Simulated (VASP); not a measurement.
# MgZn2As2O8 (P1) in VASP: single point with PBEsol

Aim: the single point of MgZn2As2O8 with PBEsol.

All numbers are computed with VASP 6.6.1; they aren't measurements. Logs are shortened: lines on timing, memory, paths and dates and some standing lists are left out, and cuts for length are marked.

## 1. The cell of the first run

The typed cell holds 26 atoms: a = 5.353 Å, b = 8.585 Å, c = 9.030 Å, α = 90.00°, β = 119.76°, γ = 90.00°.

## 2. Single point, PBEsol

File INCAR:

```
SYSTEM = MgZn2As2O8
PREC = Accurate
ENCUT = 620
EDIFF = 1E-6
ISMEAR = -1
SIGMA = 0.05
LREAL = Auto
LASPH = .True.
NELM = 120
ALGO = Normal
ISIF = 2
LWAVE = .False.
LCHARG = .False.
GGA = PS
NBANDS = 131
GGA_COMPAT = .False.
```

File KPOINTS:

```
regular mesh
0
Gamma
  2 1 2
  0 0 0
```

File POSCAR:

```
MgZn2As2O8
1.0
    5.3526670000      0.0000000000      0.0000000000
    0.0000000000      8.5850710000      0.0000000000
   -4.4827380000      0.0000000000      7.8385040000
Mg Zn As O
2 4 4 16
Direct
   -0.0181767410     -0.0227953852      0.0135867763
    0.0100963003      0.4840612268      0.5206733326
    0.0712110560      0.3656696607      0.1504368691
    1.0006856568      0.6317478330      0.8810992506
    1.0003593785      0.8577797435      0.3910312478
    0.0556522222      0.1200688963      0.6248386172
    0.3353949703      0.6933198339      0.2983349884
    0.6572508276      0.3037715122      0.6963701237
    0.6262441540      0.2006389930      0.1922433158
    0.3776014040      0.7926783599      0.8040564883
    0.2111944876      0.6321904618      0.4245070233
    0.6689002482      0.3846328120      0.5209539984
    0.7091086420      0.1299698046      0.0460036762
    0.2800046958      0.8715478299      0.9424757581
    0.2494585533      0.5493839247      0.1383682397
    0.7955337561      0.4266476072      0.8664408413
    0.7984838553      0.0803254860      0.3748419341
    0.2260127133      0.9248729568      0.6399818129
    0.1552919197      0.8698122590      0.2338583995
    0.8506472778      0.1333594096      0.7523374358
    0.7924582900      0.3792047847      0.2408495295
    0.2012926537      0.6125167748      0.7422589821
    0.7040982986      0.7068200135      0.3906995519
    0.3025083567      0.3097935940      0.6475342744
    0.2572590300      0.1755139824      0.1174331224
    0.7309863483      0.8087760719      0.8781522597
```

Potentials or basis: VASP PAW PBE potentials, release 64 (Mg_sv, Zn, As_d, O).

On the command line:

```console
> cat potpaw_PBE.64/Mg_sv/POTCAR potpaw_PBE.64/Zn/POTCAR potpaw_PBE.64/As_d/POTCAR potpaw_PBE.64/O/POTCAR > POTCAR
> mpirun -np 1 vasp_std > vasp.out
```

OUTCAR:

```text
SYSTEM = MgZn2As2O8
   PREC = Accurate
   ENCUT = 620
   EDIFF = 1E-6
   ISMEAR = -1
   LREAL = Auto
   LASPH = .True.
   NELM = 120
   ISIF = 2
   GGA = PS

 ion  position               nearest neighbor table
   1  0.982  0.977  0.014-  26 1.94  19 1.96  13 2.09
   2  0.010  0.484  0.521-  12 2.02  24 2.05  22 2.06  11 2.11
   3  0.071  0.366  0.150-  15 1.87  25 2.01  21 2.03  16 2.30   9 2.95
   4  0.001  0.632  0.881-  22 2.02  16 2.04  26 2.09  15 2.14  14 2.44  10 2.80
   5  0.000  0.858  0.391-  19 1.97  18 2.04  23 2.05  17 2.16  11 2.19   7 2.72   6 3.00
   6  0.056  0.120  0.625-  18 1.88  20 1.95  17 2.01  24 2.04   8 2.97   5 3.00
   7  0.335  0.693  0.298-  11 1.66  23 1.72  19 1.73  15 1.78   5 2.72
   8  0.657  0.304  0.696-  16 1.70  20 1.72  24 1.72  12 1.76   6 2.97
   9  0.626  0.201  0.192-  13 1.70  21 1.72  25 1.75  17 1.77   3 2.95
  10  0.378  0.793  0.804-  26 1.67  14 1.72  18 1.72  22 1.75   4 2.80
  11  0.211  0.632  0.425-   7 1.66   2 2.11   5 2.19
  12  0.669  0.385  0.521-   8 1.76   2 2.02
  13  0.709  0.130  0.046-   9 1.70   1 2.09
  14  0.280  0.872  0.942-  10 1.72   4 2.44
  15  0.249  0.549  0.138-   7 1.78   3 1.87   4 2.14
  16  0.796  0.427  0.866-   8 1.70   4 2.04   3 2.30
  17  0.798  0.080  0.375-   9 1.77   6 2.01   5 2.16
  18  0.226  0.925  0.640-  10 1.72   6 1.88   5 2.04
  19  0.155  0.870  0.234-   7 1.73   1 1.96   5 1.97
  20  0.851  0.133  0.752-   8 1.72   6 1.95
  21  0.792  0.379  0.241-   9 1.72   3 2.03
  22  0.201  0.613  0.742-  10 1.75   4 2.02   2 2.06
  23  0.704  0.707  0.391-   7 1.72   5 2.05
  24  0.303  0.310  0.648-   8 1.72   6 2.04   2 2.05
  25  0.257  0.176  0.117-   9 1.75   3 2.01
  26  0.731  0.809  0.878-  10 1.67   1 1.94   4 2.09

  LATTYP: Found a simple monoclinic cell.
 ALAT       =     5.3526670000
 B/A-ratio  =     1.6038866232
 C/A-ratio  =     1.4734018166
 COS(beta)  =    -0.1103042845

  Lattice vectors:

 A1 = (   5.3526670000,   0.0000000000,   0.0000000000)
 A2 = (   0.0000000000,  -8.5850710000,   0.0000000000)
 A3 = (  -0.8699290000,   0.0000000000,  -7.8385040000)

Analysis of symmetry for initial positions (statically):
=====================================================================
 Subroutine PRICEL returns:
 Original cell was already a primitive cell.

 Routine SETGRP: Setting up the symmetry group for a
 simple monoclinic supercell.

 Subroutine GETGRP returns: Found  1 space group operations
 (whereof  1 operations were pure point group operations)
 out of a pool of  4 trial point group operations.

The static configuration has the point symmetry C_1 .

Analysis of symmetry for dynamics (positions and initial velocities):
=====================================================================
 Subroutine PRICEL returns:
 Original cell was already a primitive cell.

 Routine SETGRP: Setting up the symmetry group for a
 simple monoclinic supercell.

 Subroutine GETGRP returns: Found  1 space group operations
 (whereof  1 operations were pure point group operations)
 out of a pool of  4 trial point group operations.

The dynamic configuration has the point symmetry C_1 .

 Subroutine INISYM returns: Found  1 space group operations
 (whereof  1 operations are pure point group operations),
 and found     1 'primitive' translations

----------------------------------------------------------------------------------------

                                     Primitive cell

  volume of cell :     360.2030

  direct lattice vectors                    reciprocal lattice vectors
     5.352667000  0.000000000  0.000000000     0.186822756  0.000000000  0.106841493
     0.000000000  8.585071000  0.000000000     0.000000000  0.116481273  0.000000000
    -4.482738000  0.000000000  7.838504000     0.000000000  0.000000000  0.127575364

  length of vectors
     5.352667000  8.585071000  9.029788754     0.215215814  0.116481273  0.127575364

  position of ions in fractional coordinates (direct lattice)
     0.981823259  0.977204615  0.013586776
     0.010096300  0.484061227  0.520673333
     0.071211056  0.365669661  0.150436869
     0.000685657  0.631747833  0.881099251
     0.000359379  0.857779743  0.391031248
     0.055652222  0.120068896  0.624838617
[... 18 lines left out ...]
     0.257259030  0.175513982  0.117433122
     0.730986348  0.808776072  0.878152260

  ion indices of the primitive-cell ions
   primitive index   ion index
                 1           1
                 2           2
                 3           3
                 4           4
                 5           5
                 6           6
[... 18 lines left out ...]
                25          25
                26          26

----------------------------------------------------------------------------------------

 KPOINTS: regular mesh

Automatic generation of k-mesh.
 Grid dimensions read from file:
 generate k-points for:    2    1    2

 Generating k-lattice:

  Cartesian coordinates                     Fractional coordinates (reciprocal lattice)
     0.093411378  0.000000000  0.053420746     0.500000000  0.000000000  0.000000000
     0.000000000  0.116481273  0.000000000     0.000000000  1.000000000  0.000000000
     0.000000000  0.000000000  0.063787682     0.000000000  0.000000000  0.500000000

  Length of vectors
     0.107607907  0.116481273  0.063787682

  Shift w.r.t. Gamma in fractional coordinates (k-lattice)
     0.000000000  0.000000000  0.000000000

 Subroutine IBZKPT returns following result:
 ===========================================

 Found      4 irreducible k-points:

 Following reciprocal coordinates:
            Coordinates               Weight
  0.000000  0.000000  0.000000      1.000000
  0.500000  0.000000  0.000000      1.000000
  0.000000  0.000000  0.500000      1.000000
  0.500000  0.000000  0.500000      1.000000
   k-points           NKPTS =      4   k-points in BZ     NKDIM =      4   number of bands    NBANDS=    131
   number of dos      NEDOS =    301   number of ions     NIONS =     26
   total plane-waves  NPLWV = 268800
   dimension x,y,z NGX =    48 NGY =   70 NGZ =   80
   dimension x,y,z NGXF=    96 NGYF=  140 NGZF=  160
   ions per type =               2   4   4  16
   NGX,Y,Z   is equivalent  to a cutoff of  14.91, 13.56, 14.73 a.u.
   NGXF,Y,Z  is equivalent  to a cutoff of  29.82, 27.11, 29.46 a.u.
 SYSTEM =  MgZn2As2O8
   PREC   = accura    normal or accurate (medium, high low for compatibility)
   ISTART =      0    job   : 0-new  1-cont  2-samecut
   ICHARG =      2    charge: 1-file 2-atom 10-const
   ISPIN  =      1    spin polarized calculation?
   LNONCOLLINEAR =      F non collinear calculations
   LSORBIT =      F    spin-orbit coupling
   LASPH  =      T    aspherical Exc in radial PAW
   ENCUT  =  620.0 eV  45.57 Ry    6.75 a.u.  10.87 17.43 18.33*2*pi/ulx,y,z
   NELM   =    120;   NELMIN=  2; NELMDL= -5     # of ELM steps
   EDIFF  = 0.1E-05   stopping-criterion for ELM
   LREAL  =      T    real-space projection
   EDIFFG = 0.1E-04   stopping-criterion for IOM
   NSW    =      0    number of steps for IOM
   IBRION =     -1    ionic relax: 0-MD 1-quasi-New 2-CG
   NFREE  =      0    steps in history (QN), initial steepest desc. (CG)
   ISIF   =      2    stress and relaxation
   ISYM   =      2    0-nonsym 1-usesym 2-fastsym
   POTIM  = 0.5000    time-step for ionic-motion
   TEBEG  =    0.0;   TEEND  =   0.0 temperature during run
   PSTRESS=    0.0 pullay stress
   NELECT =     224.0000    total number of electrons
   NUPDOWN=      -1.0000    fix difference up-down
   EMIN   =  10.00;   EMAX   =-10.00  energy-range for DOS
   EFERMI =   0.00;   METHOD = LEGACY
   ISMEAR =    -1;   SIGMA  =   0.05  broadening in eV -4-tet -1-fermi 0-gaus
   EFERMI_NEDOS =   21; number of points for ismear=-14 and -15
   IALGO  =     38    algorithm
   IMIX   =      4    mixing-type and parameters
     AMIX     =   0.40;   BMIX     =  1.00
     AMIX_MAG =   1.60;   BMIX_MAG =  1.00
  volume/ion in A,a.u.               =      13.85        93.49
  Fermi-wavevector in a.u.,A,eV,Ry     =   1.397360  2.640628 26.566951  1.952616
  Thomas-Fermi vector in A             =   2.520624
   LORBIT       =      0    0 simple, 1 ext, 2 COOP (PROOUT), +10 PAW based schemes
   GGA     = PS    functional components
   LHFCALC =     F    Hartree Fock is set to
   AEXX    =    0.0000 exact exchange contribution
   IVDW    =     0    specifies the selected vdW correction
   LEPSILON=     F    determine dielectric tensor
   LRPA    =     F    only Hartree local field effects (RPA)
 non-spin polarized calculation
  energy-cutoff  :      620.00
  volume of cell :      360.20
 maximum number of plane-waves:     12640
 NGX is ok and might be reduce to    48
   NGX = 21   NGY = 35   NGZ = 37

 number of electron     224.0000011 magnetization

 Free energy of the ion-electron system (eV)
  ---------------------------------------------------
  ext. energy  EPLUGINS =         0.00000000
  ---------------------------------------------------
  free energy    TOTEN  =      -153.84838455 eV

  energy without entropy =     -153.84838455  energy(sigma->0) =     -153.84838455

 E-fermi :   0.9993     XC(G=0):  -9.7687

 val. band max:       -0.0826506220   @ k =   0.0000   0.0000   0.0000
 cond. band min:       2.0379135800   @ k =   0.0000   0.0000   0.0000
 fundamental gap:      2.1205642020
 Fermi energy:         0.9992539638

 k-point     1 :       0.0000    0.0000    0.0000
  band No.  band energies     occupation
      1     -72.7012      2.00000
      2     -72.5618      2.00000
      3     -39.6780      2.00000
      4     -39.6626      2.00000
      5     -39.6401      2.00000
      6     -39.5335      2.00000
[... 116 lines left out ...]
    123       7.1149      0.00000
    124       7.2642      0.00000

 k-point     2 :       0.5000    0.0000    0.0000
  band No.  band energies     occupation
      1     -72.7012      2.00000
      2     -72.5618      2.00000
      3     -39.6780      2.00000
      4     -39.6626      2.00000
      5     -39.6402      2.00000
      6     -39.5335      2.00000
[... 116 lines left out ...]
    123       6.8770      0.00000
    124       7.1142      0.00000

 k-point     3 :       0.0000    0.0000    0.5000
  band No.  band energies     occupation
      1     -72.7012      2.00000
      2     -72.5618      2.00000
      3     -39.6780      2.00000
      4     -39.6626      2.00000
      5     -39.6401      2.00000
      6     -39.5335      2.00000
[... 116 lines left out ...]
    123       7.1487      0.00000
    124       7.2874      0.00000

 k-point     4 :       0.5000    0.0000    0.5000
  band No.  band energies     occupation
      1     -72.7012      2.00000
      2     -72.5617      2.00000
      3     -39.6779      2.00000
      4     -39.6625      2.00000
      5     -39.6402      2.00000
      6     -39.5335      2.00000
[... 116 lines left out ...]
    123       6.9425      0.00000
    124       7.2092      0.00000
 [bands above 124 left out]

------------------------ aborting loop because EDIFF is reached ----------------------------------------

  FORCE on cell =-STRESS in cart. coord.  units (eV):
  Direction    XX          YY          ZZ          XY          YZ          ZX
  --------------------------------------------------------------------------------------
  -------------------------------------------------------------------------------------
  Total      -12.1659582    -12.1375086    -10.0306565      0.7432519      0.5617970      1.1293871
  in kB      -54.1139956    -53.9874523    -44.6162061      3.3059730      2.4988646      5.0234967
  external PRESSURE =     -50.9058847 kB  Pullay stress =       0.0000000 kB

 VOLUME and BASIS-vectors are now :
 -----------------------------------------------------------------------------
  energy-cutoff  :      620.00
  volume of cell :      360.20
      direct lattice vectors                 reciprocal lattice vectors
     5.352667000  0.000000000  0.000000000     0.186822756  0.000000000  0.106841493
     0.000000000  8.585071000  0.000000000     0.000000000  0.116481273  0.000000000
    -4.482738000  0.000000000  7.838504000     0.000000000  0.000000000  0.127575364

 POSITION                                       TOTAL-FORCE (eV/Angst)
 -----------------------------------------------------------------------------------
      5.19447      8.38937      0.10650         0.758259      1.835565     -0.260644
     -2.28000      4.15570      4.08130        -0.005407      0.316319     -0.953085
     -0.29320      3.13930      1.17920        -0.949926     -1.125400     -0.902529
     -3.94607      5.42360      6.90650        -0.378282     -0.607647      0.515990
     -1.75097      7.36410      3.06510        -1.447406      0.468401      0.215894
     -2.50310      1.03080      4.89780        -0.245482      1.053432     -0.161690
[... 18 lines left out ...]
      0.85060      1.50680      0.92050         1.029862      1.381382      0.864542
     -0.02380      6.94340      6.88340         0.646636     -1.697192     -0.241797
 -----------------------------------------------------------------------------------
    total drift:                                0.000898     -0.015369      0.017583

  FREE ENERGIE OF THE ION-ELECTRON SYSTEM (eV)
  ---------------------------------------------------
  free  energy   TOTEN  =      -153.8483845488 eV

  energy  without entropy=     -153.8483845478  energy(sigma->0) =     -153.84838455
```

Wall time 12 min (1 thread of Intel Xeon Platinum 8175M at 2.50GHz (Skylake/Cascade Lake), shared host); peak memory 0.66 GiB.

Results:

- Free energy: -153.8484 eV
- Pressure: -5.1 GPa
- Largest force: 2.812 eV/Å
- Band gap on the k mesh: 2.12 eV

Forces on the atoms (eV/Å):
```
Mg   0.758  1.836 -0.261
Mg  -0.005  0.316 -0.953
Zn  -0.950 -1.125 -0.903
Zn  -0.378 -0.608  0.516
Zn  -1.447  0.468  0.216
Zn  -0.245  1.053 -0.162
As   2.380 -0.939 -0.315
As   0.467  1.239 -1.001
As   0.580 -2.228  0.033
As  -2.549  1.185  0.068
O   -0.409 -0.070  0.723
O   -0.481 -0.793  1.528
O   -0.192  0.015  0.213
O    0.135 -1.472 -0.144
O   -0.233  2.117  0.099
O    0.835  0.832  0.581
O    0.309 -0.039 -0.520
O    0.730 -1.073 -0.856
O    0.306 -0.772  0.302
O   -0.632  0.179 -0.167
O    0.243  0.050  0.422
O    0.192  1.179  0.746
O   -0.952  0.211 -0.241
O   -0.138 -1.246 -0.550
O    1.030  1.381  0.865
O    0.647 -1.697 -0.242
```

Levels at points of the mesh, in eV from the valence-band top:
```
           k point  band 108  band 109  band 110  band 111  band 112  band 113  band 114  band 115  band 116  band 117
(0.00, 0.00, 0.00)     -0.45     -0.40     -0.32     -0.19      0.00      2.12      4.03      4.35      4.63      5.45
(0.50, 0.00, 0.00)     -0.54     -0.34     -0.28     -0.18     -0.10      3.96      4.21      4.47      4.71      5.42
(0.00, 0.00, 0.50)     -0.46     -0.42     -0.36     -0.22     -0.01      3.13      3.20      4.41      4.51      5.57
(0.50, 0.00, 0.50)     -0.61     -0.38     -0.29     -0.21     -0.10      3.92      4.06      4.62      4.81      5.47
```

Caveat: the k points lie up to 0.73 Å⁻¹ apart; the PAW data sets were made with another functional, which shifts forces and pressure a little.
